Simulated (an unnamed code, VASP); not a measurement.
# CoTe2: VASP beside the unnamed code, part 2 of 2

Aim: how closely do two programs agree when they are given the same cell, functional and k mesh? The structure shown comes from an earlier run, which isn't shown and may have moved the atoms alone.

VASP 6.6.1 and the unnamed code.

So far: The structure; the unnamed code: elastic constants, LDA.

### 3. VASP: elastic constants, LDA

Level of this step: LDA, no spin polarisation; plane waves and PAW (Co, Te) (VASP).

The same cell, functional (in two slightly different forms), mesh and smearing now go to VASP, with its own data sets.

Lines of VASP's logs that name or quote its potential files are left out.

INCAR reads:

```
SYSTEM = CoTe2
PREC = Accurate
ENCUT = 600
EDIFF = 1E-08
NELM = 120
ISMEAR = 1
SIGMA = 0.25
LREAL = .FALSE.
ALGO = Normal
GGA = CA
NBANDS = 27
LASPH = .TRUE.
LORBIT = 11
LWAVE = .FALSE.
LCHARG = .FALSE.
ISIF = 3
IBRION = 6
NFREE = 2
POTIM = 0.015
NSW = 1
GGA_COMPAT = .FALSE.
KPAR = 2
```

POSCAR reads:

```
CoTe2
1.0
    5.1844195047      0.0000000000      0.0000000000
    0.0000000000      6.1557365734      0.0000000000
    0.0000000000      0.0000000000      3.8456783920
Co Te
2 4
Direct
    0.0000000000      0.0000000000      0.0000000000
    0.5000000000      0.5000000000      0.5000000000
    0.2306734743      0.3589999163      0.0000000000
    0.7693265257      0.6410000837      0.0000000000
    0.7306734743      0.1410000837      0.5000000000
    0.2693265257      0.8589999163      0.5000000000
```

KPOINTS reads:

```
Automatic mesh
0
Gamma
4 4 4
0 0 0
```

Potentials, in the order of the species: Co and Te (LDA family, release 64).

Started as:

```sh
> mpirun -np 2 vasp_std
```

Numbers of over 12 decimals in the logs are rounded to 6 here.

The log of the run:

```text
[banner, memory and clock lines left out]
running    2 mpi-ranks, on    1 nodes
 distrk:  each k-point on    1 cores,    2 groups
 distr:  one band on    1 cores,    1 groups

 POSCAR found type information on POSCAR CoTe
 POSCAR found :  2 types and       6 ions
 LDA part: xc-table for (Slater(with rela. corr.)+CA(PZ))
 , standard interpolation
 POSCAR, INCAR and KPOINTS ok, starting setup
 FFT: planning ... GRIDC
 FFT: planning ... GRID_SOFT
 FFT: planning ... GRID
 WAVECAR not read
 entering main loop
       N       E                     dE             d eps       ncg     rms          rms(c)
DAV:   1     0.304869127175E+03    0.30487E+03   -0.18583E+04  1458   0.164E+03
DAV:   2    -0.383596158360E+01   -0.30871E+03   -0.30052E+03  1470   0.341E+02
DAV:   3    -0.331748470523E+02   -0.29339E+02   -0.28184E+02  1869   0.115E+02
DAV:   4    -0.345095952524E+02   -0.13347E+01   -0.13175E+01  1773   0.237E+01
DAV:   5    -0.345571833763E+02   -0.47588E-01   -0.47520E-01  1892   0.491E+00    0.188E+01
DAV:   6    -0.382532252983E+02   -0.36960E+01   -0.29001E+01  1717   0.822E+01    0.212E+01
DAV:   7    -0.332162758060E+02    0.50369E+01   -0.17634E+01  1770   0.803E+01    0.792E+00
DAV:   8    -0.332178058324E+02   -0.15300E-02   -0.22336E+00  1554   0.773E+00    0.398E+00
DAV:   9    -0.331361349205E+02    0.81671E-01   -0.28974E-01  1803   0.785E+00    0.216E+00
DAV:  10    -0.331389213849E+02   -0.27865E-02   -0.18017E-02  1959   0.133E+00    0.151E+00
DAV:  11    -0.331333254362E+02    0.55959E-02   -0.10969E-02  2149   0.140E+00    0.491E-01
DAV:  12    -0.331334055748E+02   -0.80139E-04   -0.23432E-03  1818   0.263E-01    0.859E-02
DAV:  13    -0.331333941370E+02    0.11438E-04   -0.67511E-05  2015   0.848E-02    0.435E-02
DAV:  14    -0.331333925571E+02    0.15799E-05   -0.68390E-06  1733   0.195E-02    0.304E-02
DAV:  15    -0.331333912446E+02    0.13125E-05   -0.36565E-06  2067   0.192E-02    0.227E-02
DAV:  16    -0.331333912435E+02    0.11860E-08   -0.71753E-07  2047   0.718E-03    0.760E-03
DAV:  17    -0.331333912212E+02    0.22264E-07   -0.25542E-08   969   0.214E-03    0.357E-03
DAV:  18    -0.331333912142E+02    0.69977E-08   -0.38946E-08  1391   0.961E-04
   1 F= -.33133391E+02 E0= -.33129300E+02  d E =-.122723E-01
[... from here on, the cycles between the ionic steps are left out ...]
   2 F= -.33118827E+02 E0= -.33113769E+02  d E =-.151742E-01
  18 F= -.33132369E+02 E0= -.33128274E+02  d E =-.122846E-01
  19 F= -.33132369E+02 E0= -.33128274E+02  d E =-.122847E-01
  20 F= -.33132435E+02 E0= -.33128416E+02  d E =-.120576E-01
  21 F= -.33132362E+02 E0= -.33128202E+02  d E =-.124814E-01
  22 F= -.33132166E+02 E0= -.33127930E+02  d E =-.127073E-01
  23 F= -.33132416E+02 E0= -.33128470E+02  d E =-.118395E-01
  24 F= -.33132619E+02 E0= -.33128527E+02  d E =-.122741E-01
 Finite differences progress:
  Degree of freedom:  12/ 12
  Displacement:        1/  2
  Total:              23/ 24
 bond charge predicted
       N       E                     dE             d eps       ncg     rms          rms(c)
DAV:   1    -0.331314298873E+02    0.11888E-02   -0.35334E-01  1959   0.260E+00    0.146E-01
DAV:   2    -0.331326187863E+02   -0.11889E-02   -0.13712E-02  2317   0.788E-01    0.598E-02
DAV:   3    -0.331326256216E+02   -0.68353E-05   -0.28962E-04  2452   0.133E-01    0.378E-02
DAV:   4    -0.331326805623E+02   -0.54941E-04   -0.37706E-04  2872   0.295E-01    0.972E-02
DAV:   5    -0.331326211690E+02    0.59393E-04   -0.32236E-04  2770   0.267E-01    0.183E-02
DAV:   6    -0.331326216380E+02   -0.46892E-06   -0.34198E-05  2702   0.837E-02    0.183E-02
DAV:   7    -0.331326186716E+02    0.29663E-05   -0.93314E-06  2542   0.482E-02    0.505E-03
DAV:   8    -0.331326186667E+02    0.49099E-08   -0.53670E-07  2608   0.489E-03    0.338E-03
DAV:   9    -0.331326186582E+02    0.85247E-08   -0.76062E-08  2226   0.246E-03
  25 F= -.33132619E+02 E0= -.33128527E+02  d E =-.122736E-01
 Finite differences progress:
  Degree of freedom:  12/ 12
  Displacement:        2/  2
  Total:              24/ 24
```

Hardware: 2 MPI ranks of Intel Xeon Platinum 8375C at 2.90GHz (Ice Lake), shared host.

From OUTCAR (step 3):

```text
ion  position               nearest neighbor table
   1  0.000  0.000  0.000-   3 2.51   4 2.51   5 2.53   6 2.53   5 2.53   6 2.53
   2  0.500  0.500  0.500-   5 2.51   6 2.51   3 2.53   4 2.53   3 2.53   4 2.53
   3  0.231  0.359  0.000-   1 2.51   2 2.53   2 2.53   4 2.96   4 3.29   5 3.50   5 3.50   5 3.50
                             5 3.50   6 3.63   6 3.63   6 3.63   6 3.63
   4  0.769  0.641  0.000-   1 2.51   2 2.53   2 2.53   3 2.96   3 3.29   6 3.50   6 3.50   6 3.50
                             6 3.50   5 3.63   5 3.63   5 3.63   5 3.63
   5  0.731  0.141  0.500-   2 2.51   1 2.53   1 2.53   6 2.96   6 3.29   3 3.50   3 3.50   3 3.50
                             3 3.50   4 3.63   4 3.63   4 3.63   4 3.63
   6  0.269  0.859  0.500-   2 2.51   1 2.53   1 2.53   5 2.96   5 3.29   4 3.50   4 3.50   4 3.50
                             4 3.50   3 3.63   3 3.63   3 3.63   3 3.63

  LATTYP: Found a simple orthorhombic cell.
 ALAT       =     3.8456783920
 B/A-ratio  =     1.3481157227
 C/A-ratio  =     1.6006893832

 Subroutine GETGRP returns: Found  8 space group operations
 (whereof  4 operations were pure point group operations)

The static configuration has the point symmetry C_2h.
 The point group associated with its full space group is D_2h.

 Found     27 irreducible k-points:

   k-points           NKPTS =     27   k-points in BZ     NKDIM =     27   number of bands    NBANDS=     27

   dimension x,y,z NGX =    42 NGY =   50 NGZ =   32
   dimension x,y,z NGXF=    84 NGYF=  100 NGZF=   64

   ENCUT  =  600.0 eV  44.10 Ry    6.64 a.u.  10.35 12.29  7.68*2*pi/ulx,y,z

   NELECT =      42.0000    total number of electrons

 k-points in reciprocal lattice and weights: Automatic mesh
   0.00000000  0.00000000  0.00000000       0.016
   0.25000000  0.00000000  0.00000000       0.031
   0.50000000  0.00000000  0.00000000       0.016
   0.00000000  0.25000000  0.00000000       0.031
   0.25000000  0.25000000  0.00000000       0.062
   0.50000000  0.25000000  0.00000000       0.031
   0.00000000  0.50000000  0.00000000       0.016
   0.25000000  0.50000000  0.00000000       0.031
   0.50000000  0.50000000  0.00000000       0.016
[...]
0.25000000  0.50000000  0.50000000       0.031
   0.50000000  0.50000000  0.50000000       0.016

 average (electrostatic) potential at core
       1 -78.4081       2 -78.4082       3 -86.1863       4 -86.1863       5 -86.1864
       6 -86.1864

 E-fermi :   9.8719

 k-point     1 :       0.0000    0.0000    0.0000
  band No.  band energies     occupation
    ...
     17       8.1292      2.00000
     18       8.3601      2.00000
     19       8.5730      2.00000
     20       9.4318      2.03198
     21       9.5046      2.05797
     22      10.8936     -0.00000
     23      11.6229     -0.00000
     24      11.8774     -0.00000
     25      12.1235     -0.00000
     26      12.5501     -0.00000
    ...

 k-point     2 :       0.2500    0.0000    0.0000
  band No.  band energies     occupation
    ...
     17       8.1886      2.00000
     18       8.4883      2.00000
     19       8.6035      2.00000
     20       9.5489      2.06965
     21       9.8956      0.84049
     22      11.0847     -0.00000
     23      11.1772     -0.00000
     24      11.2596     -0.00000
     25      11.4995     -0.00000
     26      11.9732     -0.00000
    ...

 k-point     3 :       0.5000    0.0000    0.0000
  band No.  band energies     occupation
    ...
     16       8.2425      2.00000
     17       8.5351      2.00000
     18       8.5361      2.00000
     19       8.8539      2.00000
     20       8.8552      2.00000
     21      10.5734     -0.00053
     22      10.5742     -0.00052
     23      11.1174     -0.00000
     24      11.1179     -0.00000
     25      11.5814     -0.00000
    ...

 Eigenvectors and eigenvalues of the dynamical matrix
 ----------------------------------------------------

   1 f  =    7.150301 THz    44.926665 2PiTHz  238.508361 cm-1    29.571255 meV
             X         Y         Z           dx          dy          dz
      0.000000  0.000000  0.000000    -0.028690    0.618278   -0.000000
      2.592210  3.077868  1.922839     0.028690    0.618278   -0.000000
      1.195908  2.209909  0.000000    -0.119819   -0.209995    0.000000
      3.988511  3.945828  0.000000    -0.119819   -0.209995    0.000000
      3.788118  0.867959  1.922839     0.119819   -0.209995    0.000000
      1.396302  5.287777  1.922839     0.119819   -0.209995    0.000000

   2 f  =    7.073061 THz    44.441352 2PiTHz  235.931914 cm-1    29.251816 meV
             X         Y         Z           dx          dy          dz
      0.000000  0.000000  0.000000     0.000000   -0.000000   -0.637451
      2.592210  3.077868  1.922839    -0.000000   -0.000000   -0.637451
      1.195908  2.209909  0.000000     0.000000    0.000000    0.216398
      3.988511  3.945828  0.000000     0.000000    0.000000    0.216398
      3.788118  0.867959  1.922839    -0.000000    0.000000    0.216398
      1.396302  5.287777  1.922839    -0.000000    0.000000    0.216398

   3 f  =    6.617028 THz    41.576016 2PiTHz  220.720312 cm-1    27.365819 meV
             X         Y         Z           dx          dy          dz
      0.000000  0.000000  0.000000     0.000000   -0.000000   -0.608430
      2.592210  3.077868  1.922839     0.000000    0.000000    0.608430
      1.195908  2.209909  0.000000    -0.000000    0.000000   -0.254768
      3.988511  3.945828  0.000000     0.000000    0.000000   -0.254768
      3.788118  0.867959  1.922839     0.000000   -0.000000    0.254768
      1.396302  5.287777  1.922839    -0.000000   -0.000000    0.254768

   4 f  =    6.209624 THz    39.016219 2PiTHz  207.130767 cm-1    25.680931 meV
             X         Y         Z           dx          dy          dz
      0.000000  0.000000  0.000000    -0.584871   -0.063627   -0.000000
      2.592210  3.077868  1.922839    -0.584871    0.063627    0.000000
      1.195908  2.209909  0.000000     0.198720    0.193518   -0.000000
      3.988511  3.945828  0.000000     0.198720    0.193518    0.000000
      3.788118  0.867959  1.922839     0.198720   -0.193518    0.000000
      1.396302  5.287777  1.922839     0.198720   -0.193518   -0.000000

   5 f  =    6.083127 THz    38.221414 2PiTHz  202.911274 cm-1    25.157780 meV
             X         Y         Z           dx          dy          dz
      0.000000  0.000000  0.000000    -0.689161   -0.058174    0.000000
      2.592210  3.077868  1.922839     0.689161   -0.058174   -0.000000
      1.195908  2.209909  0.000000    -0.102207    0.019756   -0.000000
      3.988511  3.945828  0.000000    -0.102207    0.019756    0.000000
      3.788118  0.867959  1.922839     0.102207    0.019756   -0.000000
      1.396302  5.287777  1.922839     0.102207    0.019756    0.000000

   6 f  =    5.822152 THz    36.581658 2PiTHz  194.206076 cm-1    24.078474 meV
             X         Y         Z           dx          dy          dz
      0.000000  0.000000  0.000000    -0.127800    0.668744    0.000000
      2.592210  3.077868  1.922839    -0.127800   -0.668744    0.000000
      1.195908  2.209909  0.000000     0.043457   -0.127812   -0.000000
      3.988511  3.945828  0.000000     0.043457   -0.127812    0.000000
      3.788118  0.867959  1.922839     0.043457    0.127812   -0.000000
      1.396302  5.287777  1.922839     0.043457    0.127812    0.000000

   7 f  =    5.670392 THz    35.628126 2PiTHz  189.143931 cm-1    23.450848 meV
             X         Y         Z           dx          dy          dz
      0.000000  0.000000  0.000000     0.000000   -0.000000    0.000000
      2.592210  3.077868  1.922839     0.000000    0.000000   -0.000000
      1.195908  2.209909  0.000000    -0.356030   -0.351059   -0.000000
      3.988511  3.945828  0.000000     0.356030    0.351059    0.000000
      3.788118  0.867959  1.922839     0.356030   -0.351059    0.000000
      1.396302  5.287777  1.922839    -0.356030    0.351059    0.000000

   8 f  =    4.801612 THz    30.169421 2PiTHz  160.164550 cm-1    19.857864 meV
             X         Y         Z           dx          dy          dz
      0.000000  0.000000  0.000000    -0.000000    0.000000    0.000000
      2.592210  3.077868  1.922839    -0.000000   -0.000000   -0.000000
      1.195908  2.209909  0.000000     0.351059   -0.356030    0.000000
      3.988511  3.945828  0.000000    -0.351059    0.356030   -0.000000
      3.788118  0.867959  1.922839    -0.351059   -0.356030   -0.000000
      1.396302  5.287777  1.922839     0.351059    0.356030    0.000000

   9 f  =    4.611453 THz    28.974612 2PiTHz  153.821507 cm-1    19.071428 meV
             X         Y         Z           dx          dy          dz
      0.000000  0.000000  0.000000    -0.000000    0.000000    0.000000
      2.592210  3.077868  1.922839    -0.000000    0.000000   -0.000000
      1.195908  2.209909  0.000000     0.405403    0.292658   -0.000000
      3.988511  3.945828  0.000000    -0.405403   -0.292658    0.000000
      3.788118  0.867959  1.922839     0.405403   -0.292658    0.000000
      1.396302  5.287777  1.922839    -0.405403    0.292658    0.000000

  10 f  =    4.067188 THz    25.554895 2PiTHz  135.666786 cm-1    16.820530 meV
             X         Y         Z           dx          dy          dz
      0.000000  0.000000  0.000000    -0.218640   -0.220756   -0.000000
      2.592210  3.077868  1.922839    -0.218640    0.220756    0.000000
      1.195908  2.209909  0.000000     0.074274   -0.442962    0.000000
      3.988511  3.945828  0.000000     0.074274   -0.442962   -0.000000
      3.788118  0.867959  1.922839     0.074274    0.442962   -0.000000
      1.396302  5.287777  1.922839     0.074274    0.442962    0.000000

  11 f  =    3.860626 THz    24.257027 2PiTHz  128.776612 cm-1    15.966258 meV
             X         Y         Z           dx          dy          dz
      0.000000  0.000000  0.000000     0.000000   -0.000000    0.000000
      2.592210  3.077868  1.922839     0.000000   -0.000000   -0.000000
      1.195908  2.209909  0.000000    -0.292658    0.405403    0.000000
      3.988511  3.945828  0.000000     0.292658   -0.405403   -0.000000
      3.788118  0.867959  1.922839    -0.292658   -0.405403   -0.000000
      1.396302  5.287777  1.922839     0.292658    0.405403    0.000000

  12 f  =    3.590709 THz    22.561093 2PiTHz  119.773175 cm-1    14.849974 meV
             X         Y         Z           dx          dy          dz
      0.000000  0.000000  0.000000     0.000000   -0.000000   -0.000000
      2.592210  3.077868  1.922839    -0.000000    0.000000    0.000000
      1.195908  2.209909  0.000000    -0.000000   -0.000000   -0.500000
      3.988511  3.945828  0.000000     0.000000   -0.000000    0.500000
      3.788118  0.867959  1.922839    -0.000000   -0.000000    0.500000
      1.396302  5.287777  1.922839     0.000000    0.000000   -0.500000

  13 f  =    3.569194 THz    22.425905 2PiTHz  119.055487 cm-1    14.760992 meV
             X         Y         Z           dx          dy          dz
      0.000000  0.000000  0.000000    -0.000000    0.000000   -0.000000
      2.592210  3.077868  1.922839    -0.000000    0.000000   -0.000000
      1.195908  2.209909  0.000000     0.000000    0.000000    0.500000
      3.988511  3.945828  0.000000     0.000000   -0.000000   -0.500000
      3.788118  0.867959  1.922839    -0.000000   -0.000000    0.500000
      1.396302  5.287777  1.922839    -0.000000    0.000000   -0.500000
    [... 43 further lines ...]
      3.788118  0.867959  1.922839     0.000000    0.000000    0.450746
      1.396302  5.287777  1.922839     0.000000    0.000000    0.450746

 ELASTIC MODULI CONTR FROM IONIC RELAXATION (kBar)
 Direction    XX          YY          ZZ          XY          YZ          ZX
 --------------------------------------------------------------------------------
 XX        -104.5090     44.1011     -5.0021      0.0000     -0.0000     -0.0000
 YY          44.1011    -28.5516     33.7136     -0.0000      0.0000      0.0000
 ZZ          -5.0021     33.7136   -100.7002     -0.0000     -0.0000      0.0000
 XY           0.0000     -0.0000     -0.0000    -59.6636     -0.0000     -0.0000
 YZ          -0.0000      0.0000     -0.0000     -0.0000    -64.6080     -0.0000
 ZX          -0.0000      0.0000      0.0000     -0.0000     -0.0000   -197.5761
 --------------------------------------------------------------------------------

 TOTAL ELASTIC MODULI (kBar)
 Direction    XX          YY          ZZ          XY          YZ          ZX
 --------------------------------------------------------------------------------
 XX        1596.0673    841.1956    695.7515      0.0000     -0.0000     -0.0000
 YY         841.1956   2036.8200    553.3373     -0.0000      0.0000      0.0000
 ZZ         695.7515    553.3373   1980.4902     -0.0000     -0.0000      0.0000
 XY           0.0000     -0.0000     -0.0000    709.7290     -0.0000     -0.0000
 YZ          -0.0000      0.0000     -0.0000     -0.0000    411.5293     -0.0000
 ZX          -0.0000      0.0000      0.0000     -0.0000     -0.0000    482.6498
 --------------------------------------------------------------------------------

 total charge
# of ion       s       p       d       tot
------------------------------------------
    1        0.410   0.510   7.528   8.448
    2        0.410   0.510   7.528   8.448
    3        1.398   1.908   0.094   3.400
    4        1.398   1.908   0.094   3.400
    5        1.398   1.908   0.094   3.400
    6        1.398   1.908   0.094   3.400
--------------------------------------------------
tot          6.413   8.653  15.431  30.497

[... 1 further part left out ...]
```

CONTCAR:

```
CoTe2
   1.00000000000000
     5.1844195047000001    0.0000000000000000    0.0000000000000000
     0.0000000000000000    6.1557365733999996    0.0000000000000000
     0.0000000000000000    0.0000000000000000    3.8456783919999999
  Co              Te
     2     4
Direct
     0.0000000000000000    0.0000000000000000    0.0000000000000000
     0.5000000000000000    0.5000000000000000    0.5000000000000000
     0.2306734742999978    0.3589999163000001   -0.0039004821701169
     0.7693265257000022    0.6410000836999998    0.0000000000000000
     0.7306734742999978    0.1410000836999998    0.5000000000000000
     0.2693265257000022    0.8589999163000002    0.5000000000000000
```

This run has no spin polarisation, so a moment on Co, if there is one, isn't seen.

Levels, forces or a CONTCAR printed for this step are those of its last displaced cell, not of the structure at rest.

### 4. Side by side

Known differences besides the potentials themselves: the two LDA forms differ slightly; the data sets hold 98 valence electrons in the unnamed code (on its default PAW (the set named soft_2) files) and 42 in VASP; the cutoff is 420 eV in the unnamed code and 600 eV in VASP; VASP's log shows a relativistic correction to its local exchange, the unnamed code's none; VASP takes each elastic constant from one size of strain, the unnamed code from those that its log lists. Total energies have different zeros and are not compared.

The two programs side by side:

```
 quantity  unnamed  VASP  difference
C11 (GPa)   159.1  159.6     -0.33 %
C22 (GPa)   202.9  203.7     -0.39 %
C33 (GPa)   198.5  198.1     +0.20 %
C12 (GPa)    83.4   84.1     -0.80 %
C13 (GPa)    69.3   69.6     -0.37 %
C23 (GPa)    55.2   55.3     -0.25 %
C44 (GPa)    41.4   41.1     +0.56 %
C55 (GPa)    48.2   48.3     -0.06 %
C66 (GPa)    70.6   71.0     -0.50 %
```

### 5. Results

```yaml
difference_in_c12_elastic_constants_lda: -0.80 %
```

**Reading.** The difference in C12 is -0.80 % (elastic constants, LDA), within the 5 % picked in this series as the mark of a large difference. The data sets hold unlike numbers of valence electrons (98 in the unnamed code and 42 in VASP), so part of the differences may come from the potentials. How closely two codes agree says nothing of how well the functional describes the real material.

[Lines on the potential files, build, host, timing and source positions are cut from VASP's logs without a mark.]

[Logs are printed without paths, hosts, clocks, repeated set-up lines and the standing remarks that a program may print on its own settings, such as how far it seeks lower states.]

[Hosts, paths, dates, database ids (printed as entryN), source tags and the programs' standing remarks are cut or masked in the printed files.]

[VASP runs that did not converge can be left out without a line of their own.]
